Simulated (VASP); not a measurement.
# Li2Sn5 (P4/mbm) in VASP: single point with PBE

Aim: the single point of Li2Sn5 with PBE.

Everything below comes from runs of VASP 6.6.1. Logs are shortened: lines on timing, memory, paths and dates and some standing lists are left out, and cuts for length are marked.

### Step 1. The crystal as given

Symmetry: P4/mbm, No. 127, tetragonal system. The conventional cell has a = 10.274 Å, b = 10.274 Å, c = 3.125 Å, α = 90.00°, β = 90.00°, γ = 90.00°. Around Li (site symmetry m2m) lie 10 Sn at 2.95 to 3.18 Å and 2 Li at 3.12 Å. Sn (site symmetry m) has 6 Sn at 3.11 to 3.31 Å and 4 Li at 3.12 to 3.18 Å as nearest neighbours. Sn (site symmetry mmm) has 4 Li at 2.95 Å and 6 Sn at 3.11 to 3.12 Å as nearest neighbours.

### Step 2. Single point, PBE

File INCAR:

```
  PREC = Accurate
  ENCUT = 520
  EDIFF = 1E-6
  ISMEAR = 0
  SIGMA = 0.1
  LREAL = False
  LASPH = True
  NELM = 100
  ALGO = Fast
  ISIF = 2
  LWAVE = False
  LCHARG = True
  GGA = PE
  LELF = True
  LVHAR = True
  NBANDS = 89
```

File KPOINTS:

```
regular mesh
0
Gamma
  2 2 6
```

File POSCAR:

```
Li2Sn5
1.0
   10.2740000000      0.0000000000      0.0000000000
    0.0000000000     10.2740000000      0.0000000000
    0.0000000000      0.0000000000      3.1250000000
Li Sn
4 10
Direct
    0.1720000000      0.6720000000      0.5000000000
    0.3280000000      0.1720000000      0.5000000000
    0.8280000000      0.3280000000      0.5000000000
    0.6720000000      0.8280000000      0.5000000000
    0.2954000000      0.4324000000      0.0000000000
    0.5676000000      0.2954000000      0.0000000000
    0.7046000000      0.5676000000      0.0000000000
    0.4324000000      0.7046000000      0.0000000000
    0.7954000000      0.0676000000      0.0000000000
    0.0676000000      0.2046000000      0.0000000000
    0.2046000000      0.9324000000      0.0000000000
    0.9324000000      0.7954000000      0.0000000000
    0.0000000000      0.5000000000      0.0000000000
    0.5000000000      0.0000000000      0.0000000000
```

Potentials or basis: VASP PAW PBE potentials, release 64 (Li_sv, Sn_d).

Launch:

```console
$ cat potpaw_PBE.64/Li_sv/POTCAR potpaw_PBE.64/Sn_d/POTCAR > POTCAR
$ mpirun -np 1 vasp_std > vasp.out
```

OUTCAR:

```text
PREC = Accurate
   ENCUT = 520
   EDIFF = 1E-6
   ISMEAR = 0
   LREAL = False
   LASPH = True
   NELM = 100
   ISIF = 2
   GGA = PE

 ion  position               nearest neighbor table
   1  0.172  0.672  0.500-  13 2.95  13 2.95   8 3.12   8 3.12  11 3.12  11 3.12  12 3.18   5 3.18
                            12 3.18   5 3.18
   2  0.328  0.172  0.500-  14 2.95  14 2.95   5 3.12   5 3.12  10 3.12  10 3.12   6 3.18   6 3.18
                            11 3.18  11 3.18
   3  0.828  0.328  0.500-  13 2.95  13 2.95   6 3.12   6 3.12   9 3.12   9 3.12   7 3.18   7 3.18
                            10 3.18  10 3.18
   4  0.672  0.828  0.500-  14 2.95  14 2.95   7 3.12   7 3.12  12 3.12  12 3.12   8 3.18   9 3.18
                             9 3.18   8 3.18
   5  0.295  0.432  0.000-  13 3.11   2 3.12   2 3.12   6 3.13   8 3.13   1 3.18   1 3.18  10 3.31

   6  0.568  0.295  0.000-  14 3.11   3 3.12   3 3.12   5 3.13   7 3.13   2 3.18   2 3.18   9 3.31

   7  0.705  0.568  0.000-  13 3.11   4 3.12   4 3.12   6 3.13   8 3.13   3 3.18   3 3.18  12 3.31

   8  0.432  0.705  0.000-  14 3.11   1 3.12   1 3.12   5 3.13   7 3.13   4 3.18   4 3.18  11 3.31

   9  0.795  0.068  0.000-  14 3.11   3 3.12   3 3.12  10 3.13  12 3.13   4 3.18   4 3.18   6 3.31

  10  0.068  0.205  0.000-  13 3.11   2 3.12   2 3.12   9 3.13  11 3.13   3 3.18   3 3.18   5 3.31

  11  0.205  0.932  0.000-  14 3.11   1 3.12   1 3.12  10 3.13  12 3.13   2 3.18   2 3.18   8 3.31

  12  0.932  0.795  0.000-  13 3.11   4 3.12   4 3.12   9 3.13  11 3.13   1 3.18   1 3.18   7 3.31

  13  0.000  0.500  0.000-   1 2.95   3 2.95   1 2.95   3 2.95  10 3.11  12 3.11   5 3.11   7 3.11

  14  0.500  0.000  0.000-   2 2.95   4 2.95   2 2.95   4 2.95   9 3.11  11 3.11   6 3.11   8 3.11

  LATTYP: Found a simple tetragonal cell.
 ALAT       =    10.2740000000
 C/A-ratio  =     0.3041658556

  Lattice vectors:

 A1 = (  10.2740000000,   0.0000000000,   0.0000000000)
 A2 = (   0.0000000000,  10.2740000000,   0.0000000000)
 A3 = (   0.0000000000,   0.0000000000,   3.1250000000)

Analysis of symmetry for initial positions (statically):
=====================================================================
 Subroutine PRICEL returns:
 Original cell was already a primitive cell.

 Routine SETGRP: Setting up the symmetry group for a
 simple tetragonal supercell.

 Subroutine GETGRP returns: Found 16 space group operations
 (whereof  8 operations were pure point group operations)
 out of a pool of 16 trial point group operations.

The static configuration has the point symmetry C_4h.
 The point group associated with its full space group is D_4h.

Analysis of symmetry for dynamics (positions and initial velocities):
=====================================================================
 Subroutine PRICEL returns:
 Original cell was already a primitive cell.

 Routine SETGRP: Setting up the symmetry group for a
 simple tetragonal supercell.

 Subroutine GETGRP returns: Found 16 space group operations
 (whereof  8 operations were pure point group operations)
 out of a pool of 16 trial point group operations.

The dynamic configuration has the point symmetry C_4h.
 The point group associated with its full space group is D_4h.

 Subroutine INISYM returns: Found 16 space group operations
 (whereof  8 operations are pure point group operations),
 and found     1 'primitive' translations

----------------------------------------------------------------------------------------

                                     Primitive cell

  volume of cell :     329.8596

  direct lattice vectors                    reciprocal lattice vectors
    10.274000000  0.000000000  0.000000000     0.097333074  0.000000000  0.000000000
     0.000000000 10.274000000  0.000000000     0.000000000  0.097333074  0.000000000
     0.000000000  0.000000000  3.125000000     0.000000000  0.000000000  0.320000000

  length of vectors
    10.274000000 10.274000000  3.125000000     0.097333074  0.097333074  0.320000000

  position of ions in fractional coordinates (direct lattice)
     0.172000000  0.672000000  0.500000000
     0.328000000  0.172000000  0.500000000
     0.828000000  0.328000000  0.500000000
     0.672000000  0.828000000  0.500000000
     0.295400000  0.432400000  0.000000000
     0.567600000  0.295400000  0.000000000
     0.704600000  0.567600000  0.000000000
     0.432400000  0.704600000  0.000000000
     0.795400000  0.067600000  0.000000000
     0.067600000  0.204600000  0.000000000
     0.204600000  0.932400000  0.000000000
     0.932400000  0.795400000  0.000000000
     0.000000000  0.500000000  0.000000000
     0.500000000  0.000000000  0.000000000

  ion indices of the primitive-cell ions
   primitive index   ion index
                 1           1
                 2           2
                 3           3
                 4           4
                 5           5
                 6           6
                 7           7
                 8           8
                 9           9
                10          10
                11          11
                12          12
                13          13
                14          14

----------------------------------------------------------------------------------------

 KPOINTS: regular mesh

Automatic generation of k-mesh.
 Grid dimensions read from file:
 generate k-points for:    2    2    6

 Generating k-lattice:

  Cartesian coordinates                     Fractional coordinates (reciprocal lattice)
     0.048666537  0.000000000  0.000000000     0.500000000  0.000000000  0.000000000
     0.000000000  0.048666537  0.000000000     0.000000000  0.500000000  0.000000000
     0.000000000  0.000000000  0.053333333     0.000000000  0.000000000  0.166666667

  Length of vectors
     0.048666537  0.048666537  0.053333333

  Shift w.r.t. Gamma in fractional coordinates (k-lattice)
     0.000000000  0.000000000  0.000000000

 Subroutine IBZKPT returns following result:
 ===========================================

 Found     12 irreducible k-points:

 Following reciprocal coordinates:
            Coordinates               Weight
  0.000000  0.000000  0.000000      1.000000
  0.500000  0.000000  0.000000      2.000000
  0.500000  0.500000  0.000000      1.000000
  0.000000  0.000000  0.166667      2.000000
  0.500000  0.000000  0.166667      4.000000
  0.500000  0.500000  0.166667      2.000000
  0.000000  0.000000  0.333333      2.000000
  0.500000  0.000000  0.333333      4.000000
  0.500000  0.500000  0.333333      2.000000
  0.000000  0.000000  0.500000      1.000000
  0.500000  0.000000  0.500000      2.000000
  0.500000  0.500000  0.500000      1.000000
   k-points           NKPTS =     12   k-points in BZ     NKDIM =     12   number of bands    NBANDS=     89
   number of dos      NEDOS =    301   number of ions     NIONS =     14
   total plane-waves  NPLWV = 153600
   dimension x,y,z NGX =    80 NGY =   80 NGZ =   24
   dimension x,y,z NGXF=   160 NGYF=  160 NGZF=   48
   ions per type =               4  10
   NGX,Y,Z   is equivalent  to a cutoff of  12.94, 12.94, 12.77 a.u.
   NGXF,Y,Z  is equivalent  to a cutoff of  25.89, 25.89, 25.54 a.u.
 SYSTEM =  unknown system
   PREC   = accura    normal or accurate (medium, high low for compatibility)
   ISTART =      0    job   : 0-new  1-cont  2-samecut
   ICHARG =      2    charge: 1-file 2-atom 10-const
   ISPIN  =      1    spin polarized calculation?
   LNONCOLLINEAR =      F non collinear calculations
   LSORBIT =      F    spin-orbit coupling
   LASPH  =      T    aspherical Exc in radial PAW
   ENCUT  =  520.0 eV  38.22 Ry    6.18 a.u.  19.10 19.10  5.81*2*pi/ulx,y,z
   NELM   =    100;   NELMIN=  2; NELMDL= -5     # of ELM steps
   EDIFF  = 0.1E-05   stopping-criterion for ELM
   LREAL  =      F    real-space projection
   EDIFFG = 0.1E-04   stopping-criterion for IOM
   NSW    =      0    number of steps for IOM
   IBRION =     -1    ionic relax: 0-MD 1-quasi-New 2-CG
   NFREE  =      0    steps in history (QN), initial steepest desc. (CG)
   ISIF   =      2    stress and relaxation
   ISYM   =      2    0-nonsym 1-usesym 2-fastsym
   POTIM  = 0.5000    time-step for ionic-motion
   TEBEG  =    0.0;   TEEND  =   0.0 temperature during run
   PSTRESS=    0.0 pullay stress
   NELECT =     152.0000    total number of electrons
   NUPDOWN=      -1.0000    fix difference up-down
   EMIN   =  10.00;   EMAX   =-10.00  energy-range for DOS
   EFERMI =   0.00;   METHOD = LEGACY
   ISMEAR =     0;   SIGMA  =   0.10  broadening in eV -4-tet -1-fermi 0-gaus
   EFERMI_NEDOS =   21; number of points for ismear=-14 and -15
   IALGO  =     68    algorithm
   IMIX   =      4    mixing-type and parameters
     AMIX     =   0.40;   BMIX     =  1.00
     AMIX_MAG =   1.60;   BMIX_MAG =  1.00
  volume/ion in A,a.u.               =      23.56       159.00
  Fermi-wavevector in a.u.,A,eV,Ry     =   1.264483  2.389526 21.754588  1.598917
  Thomas-Fermi vector in A             =   2.397786
   LORBIT       =      0    0 simple, 1 ext, 2 COOP (PROOUT), +10 PAW based schemes
   GGA     = PE    functional components
   LHFCALC =     F    Hartree Fock is set to
   AEXX    =    0.0000 exact exchange contribution
   IVDW    =     0    specifies the selected vdW correction
   LEPSILON=     F    determine dielectric tensor
   LRPA    =     F    only Hartree local field effects (RPA)
 non-spin polarized calculation
 RMM-DIIS sequential band-by-band and
 Gauss-broadening in eV      SIGMA  =   0.10
  energy-cutoff  :      520.00
  volume of cell :      329.86
 maximum number of plane-waves:      8964
 NGX is ok and might be reduce to    80
   NGX = 39   NGY = 39   NGZ = 11

 number of electron     151.9999924 magnetization

 Free energy of the ion-electron system (eV)
  ---------------------------------------------------
  ext. energy  EPLUGINS =         0.00000000
  ---------------------------------------------------
  free energy    TOTEN  =       -48.86647162 eV

  energy without entropy =      -48.84037972  energy(sigma->0) =      -48.85342567

 E-fermi :   6.9609     XC(G=0):  -9.8638

 val. band max:        6.9436234237   @ k =   0.0000   0.0000   0.5000
 cond. band min:       7.0133363079   @ k =   0.5000   0.0000   0.3333
 fundamental gap:      0.0697128842
 Fermi energy:         6.9609142803

 k-point     1 :       0.0000    0.0000    0.0000
  band No.  band energies     occupation
      1     -39.8842      2.00000
      2     -39.8842      2.00000
      3     -39.8842      2.00000
      4     -39.8842      2.00000
      5     -14.6543      2.00000
      6     -14.6408      2.00000
[... 80 lines left out ...]
     87      12.1145      0.00000
     88      12.4346      0.00000

 k-point     2 :       0.5000    0.0000    0.0000
  band No.  band energies     occupation
      1     -39.8843      2.00000
      2     -39.8843      2.00000
      3     -39.8842      2.00000
      4     -39.8842      2.00000
      5     -14.6445      2.00000
      6     -14.6445      2.00000
[... 899 lines left out ...]
     87       9.7905      0.00000
     88       9.7963      0.00000

 k-point    12 :       0.5000    0.5000    0.5000
  band No.  band energies     occupation
      1     -39.8794      2.00000
      2     -39.8794      2.00000
      3     -39.8794      2.00000
      4     -39.8794      2.00000
      5     -14.5276      2.00000
      6     -14.5276      2.00000
[... 80 lines left out ...]
     87       9.8407      0.00000
     88       9.9761      0.00000
 [bands above 88 left out]

------------------------ aborting loop because EDIFF is reached ----------------------------------------

  FORCE on cell =-STRESS in cart. coord.  units (eV):
  Direction    XX          YY          ZZ          XY          YZ          ZX
  --------------------------------------------------------------------------------------
  -------------------------------------------------------------------------------------
  Total        2.0215717      2.0215717      2.5993379      0.0000000     -0.0000000     -0.0000000
  in kB        9.8190750      9.8190750     12.6253718      0.0000000     -0.0000000     -0.0000000
  external PRESSURE =      10.7545073 kB  Pullay stress =       0.0000000 kB

 VOLUME and BASIS-vectors are now :
 -----------------------------------------------------------------------------
  energy-cutoff  :      520.00
  volume of cell :      329.86
      direct lattice vectors                 reciprocal lattice vectors
    10.274000000  0.000000000  0.000000000     0.097333074  0.000000000  0.000000000
     0.000000000 10.274000000  0.000000000     0.000000000  0.097333074  0.000000000
     0.000000000  0.000000000  3.125000000     0.000000000  0.000000000  0.320000000

 POSITION                                       TOTAL-FORCE (eV/Angst)
 -----------------------------------------------------------------------------------
      1.76713      6.90413      1.56250         0.086495      0.086495      0.000000
      3.36987      1.76713      1.56250        -0.086495      0.086495     -0.000000
      8.50687      3.36987      1.56250        -0.086495     -0.086495      0.000000
      6.90413      8.50687      1.56250         0.086495     -0.086495      0.000000
      3.03494      4.44248      0.00000        -0.029274     -0.041590      0.000000
      5.83152      3.03494      0.00000         0.041590     -0.029274      0.000000
      7.23906      5.83152      0.00000         0.029274      0.041590     -0.000000
      4.44248      7.23906      0.00000        -0.041590      0.029274     -0.000000
      8.17194      0.69452      0.00000        -0.029274      0.041590     -0.000000
      0.69452      2.10206      0.00000         0.041590      0.029274      0.000000
      2.10206      9.57948      0.00000         0.029274     -0.041590      0.000000
      9.57948      8.17194      0.00000        -0.041590     -0.029274     -0.000000
      0.00000      5.13700      0.00000         0.000000      0.000000      0.000000
      5.13700      0.00000      0.00000         0.000000      0.000000      0.000000
 -----------------------------------------------------------------------------------
    total drift:                                0.000000     -0.000000      0.000000

  FREE ENERGIE OF THE ION-ELECTRON SYSTEM (eV)
  ---------------------------------------------------
  free  energy   TOTEN  =       -48.8664716170 eV

  energy  without entropy=      -48.8403797193  energy(sigma->0) =      -48.85342567
```

It took 43 min on 1 thread of Intel Xeon Platinum 8488C (Sapphire Rapids), shared host; peak memory 0.53 GiB.

Results:

| Property | Result |
| --- | --- |
| Free energy | -48.8665 eV |
| Largest force | 0.122 eV/Å |
| Band gap on the k mesh | none (metal or under the smearing width) |

Forces on the atoms (eV/Å):
```
Li   0.086  0.086  0.000
Li  -0.086  0.086  0.000
Li  -0.086 -0.086  0.000
Li   0.086 -0.086  0.000
Sn  -0.029 -0.042  0.000
Sn   0.042 -0.029  0.000
Sn   0.029  0.042  0.000
Sn  -0.042  0.029  0.000
Sn  -0.029  0.042  0.000
Sn   0.042  0.029  0.000
Sn   0.029 -0.042  0.000
Sn  -0.042 -0.029  0.000
Sn   0.000  0.000  0.000
Sn   0.000  0.000  0.000
```

Caveat: the cutoff is under 1.25 times the usual one of these potentials, so pressure, stress and relaxed cells hold a basis-set (Pulay) error.
